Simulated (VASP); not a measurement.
# Fe2B: what a Hubbard U does to the moments, part 2 of 2

Aim: follow the moments of Fe2B as U grows. The starting structure is a measured crystal structure from the Crystallography Open Database. The reference starts from ferromagnetic moments.

VASP 6.6.1.

Results so far: PBEsol 1.92 μB on Fe; PBEsol+U (Fe d 1 eV) 2.26 μB on Fe.

The database entry behind the starting cell differs from later determinations by our own check (0.1 to 0.3 % short, probably kX units), so it need not match the best structure at ambient conditions.

### Step 4. Run with PBEsol+U (Fe d 2 eV) (continued)

Level of this step: PBEsol, DFT+U (Fe d 2 eV), spin-polarised from a ferromagnetic start; plane waves and PAW (Fe, B) (VASP).

OUTCAR, selected parts (step 4):

```text
  Total       -1.8842257     -1.8842257     -1.4184966      0.0000000     -0.0000000      0.0000000
  in kB      -54.7693533    -54.7693533    -41.2318652      0.0000000     -0.0000000      0.0000000
  external PRESSURE =     -50.2568573 kB  Pullay stress =       0.0000000 kB

 POSITION                                       TOTAL-FORCE (eV/Angst)
 -----------------------------------------------------------------------------------
      1.69797      0.85153      2.12000        -0.052160      0.052160     -0.000000
     -0.85153      1.69797      2.12000        -0.052160     -0.052160      0.000000
      0.85153      1.69797      0.00000         0.052160     -0.052160      0.000000
      3.40103      0.85153      0.00000         0.052160      0.052160     -0.000000
      0.00000      0.00000      1.06000        -0.000000      0.000000     -0.000000
      0.00000      0.00000      3.18000        -0.000000     -0.000000     -0.000000
 -----------------------------------------------------------------------------------
    total drift:                               -0.000000     -0.000000      0.000000

  FREE ENERGIE OF THE ION-ELECTRON SYSTEM (eV)
  ---------------------------------------------------
  free  energy   TOTEN  =       -44.7521321842 eV

  energy  without entropy=      -44.7508751535  energy(sigma->0) =      -44.75171317

 magnetization (x)
# of ion       s       p       d       tot
------------------------------------------
    1       -0.006  -0.038   2.498   2.455
    2       -0.006  -0.038   2.498   2.455
    3       -0.006  -0.038   2.498   2.455
    4       -0.006  -0.038   2.498   2.455
    5       -0.034  -0.138   0.000  -0.172
    6       -0.034  -0.138   0.000  -0.172
--------------------------------------------------
tot         -0.092  -0.426   9.993   9.475

[... 2 parts as in an earlier step ...]

[... 1 further part left out ...]
[key lines of the parts left out:]
E-fermi :   7.0219
```

PBEsol+U (Fe d 2 eV): the moments inside the Fe spheres have a mean size of 2.46 μB, and the cell carries 9.32 μB, with no gap.

### Step 5. Run with PBEsol+U (Fe d 4 eV)

Against step 2 the input has LDAU = .TRUE., LDAUTYPE = 2, LDAUL = 2 -1, LDAUU = 4 0, LDAUJ = 0 0, LDAUPRINT = 1 and LASPH = .TRUE..

Input file INCAR:

```
SYSTEM = Fe2B
PREC = Accurate
ENCUT = 400
EDIFF = 1E-06
NELM = 150
ISMEAR = 1
SIGMA = 0.15
LREAL = .FALSE.
ALGO = Normal
GGA = PS
NBANDS = 28
ISPIN = 2
MAGMOM = 3 3 3 3 0 0
LDAU = .TRUE.
LDAUTYPE = 2
LDAUL = 2 -1
LDAUU = 4 0
LDAUJ = 0 0
LDAUPRINT = 1
LASPH = .TRUE.
LMAXMIX = 4
LORBIT = 11
LWAVE = .FALSE.
LCHARG = .FALSE.
KPAR = 4
```

Input file POSCAR:

```
Fe2B
1.0
   -2.5495000000      2.5495000000      2.1200000000
    2.5495000000     -2.5495000000      2.1200000000
    2.5495000000      2.5495000000     -2.1200000000
Fe B
4 2
Direct
    0.6670000000      0.8330000000      0.5000000000
    0.8330000000      0.3330000000      0.1660000000
    0.3330000000      0.1670000000      0.5000000000
    0.1670000000      0.6670000000      0.8340000000
    0.2500000000      0.2500000000      0.0000000000
    0.7500000000      0.7500000000      0.0000000000
```

Input file KPOINTS:

```
Automatic mesh
0
Gamma
10 10 10
0 0 0
```

The projector-augmented-wave data sets are Fe and B (PBE family, release 64).

Command:

```
> mpirun -np 4 vasp_std
```

The program printed:

```text
[... set-up lines as in an earlier step ...]
 entering main loop
       N       E                     dE             d eps       ncg     rms          rms(c)
DAV:   1     0.255874207994E+03    0.25587E+03   -0.14116E+04 11424   0.142E+03
DAV:   2    -0.235182197433E+02   -0.27939E+03   -0.26555E+03 11432   0.332E+02
DAV:   3    -0.455003764090E+02   -0.21982E+02   -0.20413E+02 13392   0.117E+02
DAV:   4    -0.463171471641E+02   -0.81677E+00   -0.80579E+00 14928   0.217E+01
[...]
DAV:  20    -0.385252989812E+02   -0.55106E-05   -0.20833E-05 11604   0.390E-02    0.579E-03
DAV:  21    -0.385253008962E+02   -0.19149E-05   -0.11361E-05 10172   0.240E-02    0.280E-03
DAV:  22    -0.385253016771E+02   -0.78094E-06   -0.26255E-06  8292   0.116E-02
   1 F= -.38525302E+02 E0= -.38525491E+02  d E =0.568202E-03  mag=    10.1228
```

Elapsed: 65 s, on 4 MPI ranks of AMD EPYC 9R45, shared host; peak memory 1.1 GiB; 4.2 min of CPU time.

From OUTCAR (step 5):

```text
  Total        0.4507758      0.4507758      1.5615489      0.0000000     -0.0000000      0.0000000
  in kB       13.1028360     13.1028360     45.3900094      0.0000000     -0.0000000      0.0000000
  external PRESSURE =      23.8652271 kB  Pullay stress =       0.0000000 kB

 POSITION                                       TOTAL-FORCE (eV/Angst)
 -----------------------------------------------------------------------------------
      1.69797      0.85153      2.12000         0.093056     -0.093056     -0.000000
     -0.85153      1.69797      2.12000         0.093056      0.093056     -0.000000
      0.85153      1.69797      0.00000        -0.093056      0.093056      0.000000
      3.40103      0.85153      0.00000        -0.093056     -0.093056      0.000000
      0.00000      0.00000      1.06000         0.000000      0.000000      0.000000
      0.00000      0.00000      3.18000        -0.000000      0.000000      0.000000
 -----------------------------------------------------------------------------------
    total drift:                               -0.000000     -0.000000      0.000000

  FREE ENERGIE OF THE ION-ELECTRON SYSTEM (eV)
  ---------------------------------------------------
  free  energy   TOTEN  =       -38.5253016771 eV

  energy  without entropy=      -38.5258698790  energy(sigma->0) =      -38.52549108

 magnetization (x)
# of ion       s       p       d       tot
------------------------------------------
    1       -0.007  -0.044   2.769   2.717
    2       -0.007  -0.044   2.769   2.717
    3       -0.007  -0.044   2.769   2.717
    4       -0.007  -0.044   2.769   2.717
    5       -0.045  -0.168   0.000  -0.212
    6       -0.045  -0.168   0.000  -0.212
--------------------------------------------------
tot         -0.118  -0.512  11.074  10.445

[... 2 parts as in an earlier step ...]

[... 1 further part left out ...]
[key lines of the parts left out:]
E-fermi :   7.1502
```

PBEsol+U (Fe d 4 eV): the moments inside the Fe spheres have a mean size of 2.72 μB, and the cell carries 10.12 μB, with no gap.

### Step 6. The runs compared

| run | mean size of the moment on Fe (μB) | cell (μB) | gap on the mesh (eV) | core minutes |
| --- | --- | --- | --- | --- |
| PBEsol | 1.92 | 7.43 | none | 2.6 |
| PBEsol+U (Fe d 1 eV) | 2.26 | 8.68 | none | 2.8 |
| PBEsol+U (Fe d 2 eV) | 2.46 | 9.32 | none | 3.13 |
| PBEsol+U (Fe d 4 eV) | 2.72 | 10.12 | none | 4.33 |

Core minutes are wall time times ranks of the run shown, on a shared host.

### Step 7. Summary of results

```yaml
mean_size_of_the_moment_on_fe_pbesol: 1.92 μB
mean_size_of_the_moment_on_fe_pbesol_u_fe_d_1_ev: 2.26 μB
mean_size_of_the_moment_on_fe_pbesol_u_fe_d_2_ev: 2.46 μB
mean_size_of_the_moment_on_fe_pbesol_u_fe_d_4_ev: 2.72 μB
```

In words: In order of rising U the Fe moment is 1.92, 2.26, 2.46, 2.72 μB, and no run opens a gap in this ferromagnetic order. DFT+U can end in one of several states, and no search among them was made. LASPH is on in some of these runs and off in others, which adds a little to the differences. Orbital moments aren't included. Moments are counted inside the PAW spheres, so the part between the atoms is missing from them. The magnetic order was set by hand and not searched for; longer or canted orders weren't tried. Further runs on this material are not shown.

[Lines on the potential files, build, host, timing and source positions are cut from VASP's logs without a mark.]

[Logs are printed without paths, hosts, clocks, repeated set-up lines and the standing remarks that a program may print on its own settings, such as how far it seeks lower states.]

[Hosts, paths, dates, database ids (printed as entryN), source tags and the programs' standing remarks are cut or masked in the printed files.]
